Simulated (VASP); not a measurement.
# A few sheets of CdCl2: relaxation and electronic structure, part 2 of 3

Aim: model a few sheets of CdCl2 by a slab and find how far its highest filled level lies below the vacuum.

VASP 6.6.1; PBEsol; plane waves and PAW (Cl, Cd).

So far. Step 2 (Relaxing the slab): The run ended after 7 ionic steps, 0.019 eV below its first step, once the forces on the free atoms met EDIFFG = -0.03.

## (3) Vacuum level and density of states

A static run writes the electrostatic potential without exchange and correlation (LVHAR), which is flat in the vacuum and gives the level to count from. The dipole correction cancels the field that unlike faces would set up across the vacuum.

File INCAR:

```
SYSTEM = CdCl2
PREC = Normal
ENCUT = 300
EDIFF = 1E-06
NELM = 120
ISMEAR = 0
SIGMA = 0.05
LREAL = .FALSE.
ALGO = Fast
GGA = PS
NBANDS = 42
LORBIT = 11
LWAVE = .TRUE.
LCHARG = .TRUE.
IDIPOL = 3
LDIPOL = .TRUE.
DIPOL = 0.5 0.5 0.5
LVHAR = .TRUE.
LVACPOTAV = .TRUE.
LELF = .TRUE.
NEDOS = 1500
```

File POSCAR:

```
CdCl2
1.0
    3.8500000000      0.0000000000      0.0000000000
   -1.9250000000      3.3341978050      0.0000000000
    0.0000000000      0.0000000000     23.7300000000
Cl Cd
4 2
Direct
    0.0000000000      0.0000000000      0.6824942944
    0.6666666670      0.3333333330      0.5632902310
    0.3333333330      0.6666666670      0.4367097690
    0.0000000000      0.0000000000      0.3175057056
    0.3333333330      0.6666666670      0.6227605467
    0.6666666670      0.3333333330      0.3772394533
```

File KPOINTS:

```
Automatic mesh
0
Gamma
9 9 1
0 0 0
```

File KPOINTS_OPT:

```
Line mode
14
Line-mode
Reciprocal
  0.00000000   0.00000000   0.00000000 GAMMA
  0.50000000   0.00000000   0.00000000 M

  0.50000000   0.00000000   0.00000000 M
  0.33333333   0.33333333   0.00000000 K

  0.33333333   0.33333333   0.00000000 K
  0.00000000   0.00000000   0.00000000 GAMMA
```

Potentials, in the order of the species: Cl and Cd (PBE family, release 64).

On the command line:

```bash
$ mpirun -np 2 vasp_std
```

What it wrote:

```text
[banner, memory and clock lines left out]
running    2 mpi-ranks, on    1 nodes
 distrk:  each k-point on    2 cores,    1 groups
 distr:  one band on    1 cores,    2 groups

 POSCAR found type information on POSCAR ClCd
 POSCAR found :  2 types and       6 ions
 [... a notice as in an earlier step ...]

 LDA part: xc-table for (Slater+PW92), standard interpolation
 POSCAR, INCAR and KPOINTS ok, starting setup
 FFT: planning ... GRIDC
 FFT: planning ... GRID_SOFT
 FFT: planning ... GRID
 WAVECAR not read
 entering main loop
       N       E                     dE             d eps       ncg     rms          rms(c)
DAV:   1     0.306011186727E+03    0.30601E+03   -0.16754E+04  1064   0.660E+02
DAV:   2     0.112927555676E+02   -0.29472E+03   -0.28346E+03  1256   0.207E+02
DAV:   3    -0.174277623125E+02   -0.28721E+02   -0.28485E+02  1200   0.610E+01
DAV:   4    -0.179388552300E+02   -0.51109E+00   -0.51053E+00  1232   0.915E+00
DAV:   5    -0.179484088929E+02   -0.95537E-02   -0.95530E-02  1244   0.125E+00    0.120E+01
RMM:   6    -0.169200376541E+02    0.10284E+01   -0.15036E+00  1036   0.456E+00    0.989E+00
RMM:   7    -0.168432750322E+02    0.76763E-01   -0.59095E-01  1137   0.250E+00    0.226E+00
RMM:   8    -0.168167322501E+02    0.26543E-01   -0.70832E-02  1210   0.108E+00    0.580E-01
RMM:   9    -0.168175844103E+02   -0.85216E-03   -0.11163E-02  1283   0.448E-01    0.166E-01
RMM:  10    -0.168176978828E+02   -0.11347E-03   -0.96754E-04  1286   0.147E-01    0.948E-02
RMM:  11    -0.168182363050E+02   -0.53842E-03   -0.65772E-04  1267   0.101E-01    0.404E-02
RMM:  12    -0.168182736191E+02   -0.37314E-04   -0.13971E-04  1294   0.480E-02    0.108E-02
RMM:  13    -0.168184180389E+02   -0.14442E-03   -0.54296E-05  1309   0.278E-02    0.817E-03
RMM:  14    -0.168185247037E+02   -0.10666E-03   -0.35709E-05  1272   0.171E-02    0.508E-03
RMM:  15    -0.168185525871E+02   -0.27883E-04   -0.15892E-05  1179   0.102E-02    0.292E-03
RMM:  16    -0.168185523999E+02    0.18716E-06   -0.27887E-06  1118   0.550E-03
|                                                                             |
|           W    W    AA    RRRRR   N    N  II  N    N   GGGG   !!!           |
|           W    W   A  A   R    R  NN   N  II  NN   N  G    G  !!!           |
|           W    W  A    A  R    R  N N  N  II  N N  N  G       !!!           |
|           W WW W  AAAAAA  RRRRR   N  N N  II  N  N N  G  GGG   !            |
|           WW  WW  A    A  R   R   N   NN  II  N   NN  G    G                |
|           W    W  A    A  R    R  N    N  II  N    N   GGGG   !!!           |
|                                                                             |
|     Did not find any points to average over, which means that no vacuum     |
|     field-free region was found. Please increase the size of  your cell     |
|     in the dimension of the dipole correction to obtain accurate            |
|     workfunction values.                                                    |
|                                                                             |

   1 F= -.16818552E+02 E0= -.16818552E+02  d E =-.656644E-11
 Start KPOINTS_OPT (optional k-point list driver)
k-point batch [1-12\42]
       N       E                     dE             ncg
DAV:   1    -0.187580451123E+04   -0.71268E+04     1112
DAV:   2    -0.537943112592E+04   -0.35036E+04     1328
DAV:   3    -0.571477235614E+04   -0.33534E+03     1222
DAV:   4    -0.572044255167E+04   -0.56702E+01     1192
DAV:   5    -0.572055648120E+04   -0.11393E+00     1264
DAV:   6    -0.572055980414E+04   -0.33229E-02     1232
DAV:   7    -0.572055991977E+04   -0.11562E-03     1272
DAV:   8    -0.572055992420E+04   -0.44321E-05     1240
DAV:   9    -0.572055992435E+04   -0.14785E-06      792
[...]
k-point batch [37-42\42]
       N       E                     dE             ncg
DAV:   1     0.479369707662E+04   -0.16478E+04      560
DAV:   2     0.297982673669E+04   -0.18139E+04      632
DAV:   3     0.279320966931E+04   -0.18662E+03      582
DAV:   4     0.278988318392E+04   -0.33265E+01      624
DAV:   5     0.278981715031E+04   -0.66034E-01      622
DAV:   6     0.278981521567E+04   -0.19346E-02      624
DAV:   7     0.278981514587E+04   -0.69797E-04      616
DAV:   8     0.278981514315E+04   -0.27203E-05      614
DAV:   9     0.278981514306E+04   -0.93342E-07      408
 writing wavefunctions
```

Wall time 41 s (2 MPI ranks of Intel Xeon 6975P-C (Granite Rapids), shared host); peak memory 0.38 GiB.

Parts of OUTCAR (step 3):

```text
The static configuration has the point symmetry D_3d.

 Found     12 irreducible k-points:

   k-points           NKPTS =     12   k-points in BZ     NKDIM =     12   number of bands    NBANDS=     42

   NELECT =      52.0000    total number of electrons

 E-fermi :  -4.0513

 k-point     1 :       0.0000    0.0000    0.0000
  band No.  band energies     occupation
    ...
     22      -4.6350      2.00000
     23      -4.3250      2.00000
     24      -4.3246      2.00000
     25      -4.2745      2.00000
     26      -4.2741      2.00000
     27      -0.5501      0.00000
     28      -0.0109      0.00000
     29       1.8307      0.00000
     30       1.8459      0.00000
     31       3.3780      0.00000
    ...

 k-point     2 :       0.1111   -0.0000    0.0000
  band No.  band energies     occupation
    ...
     22      -4.6645      2.00000
     23      -4.5505      2.00000
     24      -4.4739      2.00000
     25      -4.3424      2.00000
     26      -4.2806      2.00000
     27      -0.1750      0.00000
     28       0.2436      0.00000
     29       2.2322      0.00000
     30       2.2661      0.00000
     31       3.4931      0.00000
    ...

  Total       -0.4640150     -0.4640150     -0.0419029      0.0000000      0.0000000      0.0000000
  in kB       -2.4405786     -2.4405786     -0.2203968      0.0000000      0.0000000      0.0000000
  external PRESSURE =      -1.7005180 kB  Pullay stress =       0.0000000 kB

 POSITION                                       TOTAL-FORCE (eV/Angst)
 -----------------------------------------------------------------------------------
      0.00000      0.00000     16.19559         0.000000      0.000000      0.025316
      1.92500      1.11140     13.36688        -0.000000      0.000000     -0.001951
     -0.00000      2.22280     10.36312         0.000000     -0.000000      0.001951
      0.00000      0.00000      7.53441         0.000000      0.000000     -0.025316
     -0.00000      2.22280     14.77811         0.000000      0.000000      0.021771
      1.92500      1.11140      8.95189         0.000000     -0.000000     -0.021771
 -----------------------------------------------------------------------------------
    total drift:                                0.000000      0.000000      0.000000

  FREE ENERGIE OF THE ION-ELECTRON SYSTEM (eV)
  ---------------------------------------------------
  free  energy   TOTEN  =       -16.8185523999 eV

  energy  without entropy=      -16.8185523999  energy(sigma->0) =      -16.81855240

 vacuum level on the upper side and lower side of the slab         3.659         3.659

[... 8 parts as in an earlier step ...]

[... 6 further parts left out ...]
```

Numbers from this step:

```
electronic cycles                                 : 16
Fermi energy                                      : -4.051 eV
least gap on mesh and path                        : 3.723 eV
least direct gap on mesh and path                 : 3.724 eV
vacuum levels                                     : 3.659, 3.659 eV
ionisation potentials of the upper and lower face : 7.933, 7.933 eV
electron affinities of the upper and lower face   : 4.21, 4.21 eV
```

The electronic bands at the labelled points (eV, zero at the valence-band top; v1 is the highest filled band, c1 the lowest empty one):

| point | v4 | v3 | v2 | v1 | c1 | c2 | c3 | c4 |
| --- | --- | --- | --- | --- | --- | --- | --- | --- |
| Γ | -0.05 | -0.05 | 0.00 | 0.00 | 3.72 | 4.26 | 6.10 | 6.12 |
| 0.46 of the way | -0.59 | -0.15 | -0.10 | -0.01 | 4.81 | 4.94 | 6.95 | 7.27 |
| M | -0.33 | -0.13 | -0.02 | -0.01 | 4.67 | 4.94 | 6.83 | 7.23 |
| 0.46 of the way | -0.35 | -0.33 | -0.17 | -0.05 | 5.00 | 5.20 | 7.42 | 7.81 |
| K | -0.36 | -0.28 | -0.28 | -0.20 | 5.41 | 5.41 | 8.37 | 8.55 |
| 0.46 of the way | -0.48 | -0.34 | -0.27 | -0.01 | 5.15 | 5.17 | 7.70 | 7.84 |
| Γ | -0.05 | -0.05 | 0.00 | 0.00 | 3.72 | 4.26 | 6.10 | 6.12 |

Of the projections kept (Cl, Cd), the largest for each band there; the rest of the weight can lie on other orbitals:

| point | v4 | v3 | v2 | v1 | c1 | c2 | c3 | c4 |
| --- | --- | --- | --- | --- | --- | --- | --- | --- |
| Γ | Cl 0.86 | Cl 0.86 | Cl 0.86 | Cl 0.86 | Cl 0.50 | Cl 0.54 | Cd 0.68 | Cd 0.60 |
| M | Cl 0.88 | Cl 0.87 | Cl 0.89 | Cl 0.87 | Cd 0.66 | Cd 0.62 | Cd 0.54 | Cd 0.53 |
| K | Cl 0.89 | Cl 0.89 | Cl 0.89 | Cl 0.89 | Cd 0.57 | Cd 0.57 | Cd 0.55 | Cl 0.53 |
| Γ | Cl 0.86 | Cl 0.86 | Cl 0.86 | Cl 0.86 | Cl 0.50 | Cl 0.54 | Cd 0.68 | Cd 0.60 |

The density of states has structure finer than the step of the table below, so its rows give means over 1 eV, whole bins alone (the curve runs from -12.0 to 11.7 eV). Peaks (eV: height): total -6.2: 35.1, -6.0: 61.7, 0.0: 21.6, 9.8: 17.1; Cl p -1.9: 5.41, -1.6: 5.22, -1.4: 6.85, 0.0: 14.2; Cd s -3.3: 1.56, 4.1: 0.416, 5.0: 2.39, 5.1: 3.20; Cd p 9.0: 1.24, 9.4: 1.32, 9.8: 2.82, 10.0: 1.37; Cd d -6.2: 30.4, -6.0: 56.3.

Density of states against energy, zero at the valence-band top; means over each step; values in states/eV/cell:

| energy (eV) | total | Cl p | Cd s | Cd p | Cd d |
| --- | --- | --- | --- | --- | --- |
| -7 | 0.00235 | 1.1e-4 | 0 | 0 | 0.00201 |
| -6 | 19.9 | 0.460 | 0.0133 | 0.00788 | 17.9 |
| -5 | 0 | 0 | 0 | 0 | 0 |
| -4 | 2.3e-4 | 8.3e-5 | 3.6e-5 | 0 | 0 |
| -3 | 4.59 | 1.83 | 0.604 | 0.0331 | 0.191 |
| -2 | 5.12 | 2.70 | 0.00913 | 0.226 | 0.169 |
| -1 | 6.45 | 3.92 | 0.00648 | 0.179 | 0.146 |
| 0 | 7.87 | 5.03 | 0.00180 | 0.0121 | 0.616 |
| 1 | 0 | 0 | 0 | 0 | 0 |
| 2 | 0 | 0 | 0 | 0 | 0 |
| 3 | 0 | 0 | 0 | 0 | 0 |
| 4 | 0.239 | 0.0471 | 0.0633 | 1.6e-4 | 0.00114 |
| 5 | 3.76 | 0.965 | 1.32 | 0.00298 | 0.0138 |
| 6 | 0.132 | 0.00520 | 0.00201 | 0.0200 | 2.1e-4 |
| 7 | 2.13 | 0.115 | 0.00536 | 0.312 | 0.00401 |
| 8 | 3.56 | 0.277 | 0.0282 | 0.401 | 0.0108 |
| 9 | 5.93 | 0.443 | 0.0140 | 0.706 | 0.0742 |
| 10 | 8.79 | 0.770 | 0.0157 | 0.890 | 0.172 |
| 11 | 6.26 | 0.450 | 0.0264 | 0.171 | 0.135 |

Zero at the Fermi level. Table of planar average of the electrostatic potential by height:

| height (Å) | planar average of the electrostatic potential (eV) |
| --- | --- |
| 0 | 7.71 |
| 1 | 7.71 |
| 2 | 7.71 |
| 3 | 7.71 |
| 4 | 7.72 |
| 5 | 7.71 |
| 6 | 7.51 |
| 7 | 1.12 |
| 8 | -3.18 |
| 9 | -0.326 |
| 10 | -4.40 |
| 11 | 3.01 |
| 12 | 7.24 |
| 13 | -2.10 |
| 14 | -1.36 |
| 15 | -0.224 |
| 16 | -5.80 |
| 17 | 5.29 |
| 18 | 7.64 |
| 19 | 7.71 |
| 20 | 7.72 |
| 21 | 7.71 |
| 22 | 7.71 |
| 23 | 7.71 |

Density of states in the PAW spheres, an atom over height of the layer and energy from the Fermi level.

Ten even steps from '0' (0.00 states/eV) to '9' (2.58 states/eV), each cell a mean:
```
000000
000000
000000
829928
717717
403304
303303
404404
404404
303303
203302
101101
202202
101101
111111
222222
111111
000000
000000
000000
000000
000000
```
Columns: height of the layer (Å) from 7.5 to 16.2 (not evenly spaced); rows upwards: energy from the Fermi level (eV) from -4.9 to 0.5.

Electrostatic potential energy in the ca plane at fractional y = 0.333, with atoms of Cl and Cd within 0.2 Å of it. With pseudopotentials it is smooth inside the atoms' cores, unlike the true potential.

Ten even steps from '0' (-22 eV) to '9' (4 eV), each cell a mean:
```
99999999999999999999886545788999998767788888
99999999999999999999864323478999996100488899
99999999999999999999853222368999982000178999
99999999999999999999853222368999982000078999
99999999999999999999863223478999985000488999
99999999999999999999886444688999998656788889
99999999999999999999888777888999999988877788
99999999999999999998888888888899999998766677
99999999999999999998888888888899999998766677
99999999999999999998888878888999999988877778
```
Columns run along c (16.0 Å, from fractional 0.01 to 0.68 of the cell; values clipped at the 3rd and 97th percentile), rows up along a (3.9 Å). Atoms in or near the plane, at fractional coordinates: Cl at (0.56, 0.67), Cd at (0.38, 0.67).

ELF in the ca plane at fractional y = 0.333, with atoms of Cl and Cd within 0.2 Å of it. It is the smooth field of the valence electrons, not physical close to the nuclei.

Ten even steps from '0' (0.00) to '9' (0.88), each cell a mean:
```
00000000000000000243321222123320038998731012
00000000000000000111112211211100179999973000
00000000000000000000012000220000289966985100
00000000000000000200012000221000389966985100
00000000000000000111112111211100269999973000
00000000000000000223321222123441047898741112
00000000000000001356652111356542003554211124
00000000000000013568875212478875311111111125
00000000000000014568875211478764101211111125
00000000000000003456763111256652003554211124
```
Columns run along c (16.0 Å, from fractional 0.01 to 0.68 of the cell), rows up along a (3.9 Å). Atoms in or near the plane, at fractional coordinates: Cl at (0.56, 0.67), Cd at (0.38, 0.67).

Valence density in the ca plane at fractional y = 0.333, with atoms of Cl and Cd within 0.2 Å of it. It is the smooth field of the valence electrons, not physical close to the nuclei.

Values in e/Å³, 6 rows by 16 columns, each cell a mean:
```
0.0 0.0 0.0 0.0 0.0 0.0 0.0 0.1 0.9 0.6 0.1 0.0 0.3 0.8 0.2 0.1
0.0 0.0 0.0 0.0 0.0 0.0 0.0 0.2 4.6 2.9 0.1 0.0 0.9 1.3 0.4 0.0
0.0 0.0 0.0 0.0 0.0 0.0 0.0 0.1 3.4 2.1 0.1 0.0 0.8 1.4 0.3 0.0
0.0 0.0 0.0 0.0 0.0 0.0 0.0 0.1 0.4 0.3 0.1 0.0 0.2 0.5 0.2 0.1
0.0 0.0 0.0 0.0 0.0 0.0 0.1 0.3 0.1 0.2 0.3 0.0 0.0 0.1 0.2 0.3
0.0 0.0 0.0 0.0 0.0 0.0 0.1 0.3 0.1 0.2 0.2 0.0 0.0 0.1 0.2 0.3
```
Columns run along c (16.0 Å, from fractional 0.01 to 0.68 of the cell), rows up along a (3.9 Å). Atoms in or near the plane, at fractional coordinates: Cl at (0.56, 0.67), Cd at (0.38, 0.67).

The density of states holds every band computed, so its fall toward the upper end of the range is no gap.

The map of layer states is cut here 0.5 eV above the Fermi level, so it leaves out the states above that, and it starts at -5 eV, leaving out a taller peak below that would set the scale.

The vacuum level lies 7.93 eV above the highest filled level at the upper face; both faces agree, as the slab has next to no dipole.

The program found no field-free point at its default tolerance, but its printed level agrees with the flat part of the planar average.

## (4) Tunnelling image, filled states within 1 eV

A partial density over this window, at constant height above the top atom, is the Tersoff-Hamann picture of a tunnelling image.

File INCAR:

```
SYSTEM = CdCl2
PREC = Normal
ENCUT = 300
EDIFF = 1E-05
NELM = 120
ISMEAR = 0
SIGMA = 0.05
LREAL = .FALSE.
ALGO = Fast
GGA = PS
NBANDS = 42
LWAVE = .FALSE.
LCHARG = .FALSE.
ISTART = 1
LPARD = .TRUE.
NBMOD = -2
EINT = -5.274 -4.254
LSEPB = .FALSE.
LSEPK = .FALSE.
```

POSCAR is that of step 3.

KPOINTS is that of step 3.

The WAVECAR or CHGCAR of an earlier step is read.

On the command line:

```bash
$ mpirun -np 2 vasp_std
```

What it wrote:

```text
[banner, memory and clock lines left out]
running    2 mpi-ranks, on    1 nodes
 distrk:  each k-point on    2 cores,    1 groups
 distr:  one band on    1 cores,    2 groups

 POSCAR found type information on POSCAR ClCd
 POSCAR found :  2 types and       6 ions
|                                                                             |
|               ----> ADVICE to this user running VASP <----                  |
|                                                                             |
|     You enforced a specific xc type in the INCAR file but a different       |
|     [... a line on the potential file left out ...]
|     I HOPE YOU KNOW WHAT YOU ARE DOING!                                     |
|                                                                             |

 LDA part: xc-table for (Slater+PW92), standard interpolation
 found WAVECAR, reading the header
 POSCAR, INCAR and KPOINTS ok, starting setup
 FFT: planning ... GRIDC
 FFT: planning ... GRID_SOFT
 FFT: planning ... GRID
 reading WAVECAR
 the WAVECAR file was read successfully
Calculating partial charge density.
NDMOD =  -2
Energy range energy from INCAR:   -5.274  -4.254
No KPOINTS given: use all of them.

*****************************************************
* Parameters from pardens
*****************************************************

NBMOD is set to  -2
Selected energy range (EINT)   -5.2740  -4.2540
Selected all k-points to calculate charge density.
k-point no.    1; bands inside the range   10
  17  18  19  20  21  22  23  24  25  26
k-point no.    2; bands inside the range    9
  18  19  20  21  22  23  24  25  26
k-point no.    3; bands inside the range    7
  20  21  22  23  24  25  26
k-point no.    4; bands inside the range    5
  22  23  24  25  26
k-point no.    5; bands inside the range    4
  23  24  25  26
k-point no.    6; bands inside the range    6
  21  22  23  24  25  26
k-point no.    7; bands inside the range    6
  21  22  23  24  25  26
k-point no.    8; bands inside the range    4
  23  24  25  26
k-point no.    9; bands inside the range    4
  23  24  25  26
k-point no.   10; bands inside the range    4
  23  24  25  26
k-point no.   11; bands inside the range    4
  23  24  25  26
k-point no.   12; bands inside the range    4
  23  24  25  26
Finished calculating partial charge density.
VASP will stop now.
```

Wall time 1.6 s (2 MPI ranks).

OUTCAR, selected parts (step 4):

```text
The static configuration has the point symmetry D_3d.

 Found     12 irreducible k-points:

   NELECT =      52.0000    total number of electrons

[... 8 parts as in an earlier step ...]
```

Local density of states in the window along a and b. Constant height, 2.5 Å above the top atom.

Values in units of 1e-4 e/Å³, 12 rows by 16 columns, each cell a mean:
```
8.2 7.4 6.3 4.9 3.7 2.5 1.8 1.4 1.6 2.0 3.0 4.1 5.6 6.8 7.8 8.2
6.8 6.0 4.8 3.6 2.6 1.8 1.4 1.4 1.7 2.3 3.3 4.5 5.7 6.7 7.3 7.4
5.1 4.2 3.3 2.4 1.8 1.4 1.3 1.4 1.8 2.4 3.3 4.3 5.1 5.7 6.0 5.8
3.3 2.7 2.0 1.6 1.4 1.3 1.3 1.4 1.7 2.3 2.9 3.5 4.0 4.3 4.2 3.8
2.0 1.7 1.5 1.4 1.3 1.3 1.3 1.4 1.6 1.9 2.3 2.7 2.8 2.9 2.7 2.5
1.6 1.5 1.5 1.5 1.5 1.5 1.5 1.5 1.5 1.6 1.7 1.9 1.9 1.9 1.8 1.7
1.8 2.0 2.1 2.2 2.2 2.0 1.8 1.6 1.5 1.4 1.4 1.4 1.5 1.4 1.5 1.5
2.6 3.1 3.3 3.4 3.1 2.8 2.3 1.9 1.5 1.4 1.4 1.4 1.4 1.5 1.8 2.3
4.3 4.7 4.9 4.7 4.2 3.5 2.7 2.1 1.6 1.4 1.4 1.4 1.7 2.1 2.8 3.6
6.2 6.5 6.4 5.8 5.0 3.9 2.9 2.1 1.6 1.4 1.5 1.8 2.4 3.3 4.4 5.4
7.6 7.8 7.2 6.3 5.1 3.8 2.7 1.9 1.5 1.5 1.8 2.5 3.5 4.8 6.0 7.1
8.4 8.1 7.3 6.0 4.6 3.3 2.3 1.7 1.5 1.7 2.4 3.4 4.7 6.1 7.3 8.2
```
Columns: along a (fractional) from 0 to 0.969; rows upwards: along b (fractional) from 0 to 0.969.

[end of part 2 of 3]

[Lines on the potential files, build, host, timing and source positions are cut from VASP's logs without a mark.]

[Logs are printed without paths, hosts, clocks, repeated set-up lines and the standing remarks that a program may print on its own settings, such as how far it seeks lower states.]

[Hosts, paths, dates, database ids (printed as entryN), source tags and the programs' standing remarks are cut or masked in the printed files.]

[In band tables of VASP the shares of atoms and orbitals are scaled to a sum of 1 inside the atoms' spheres.]

[Runs that stopped without an error message from VASP are left out.]
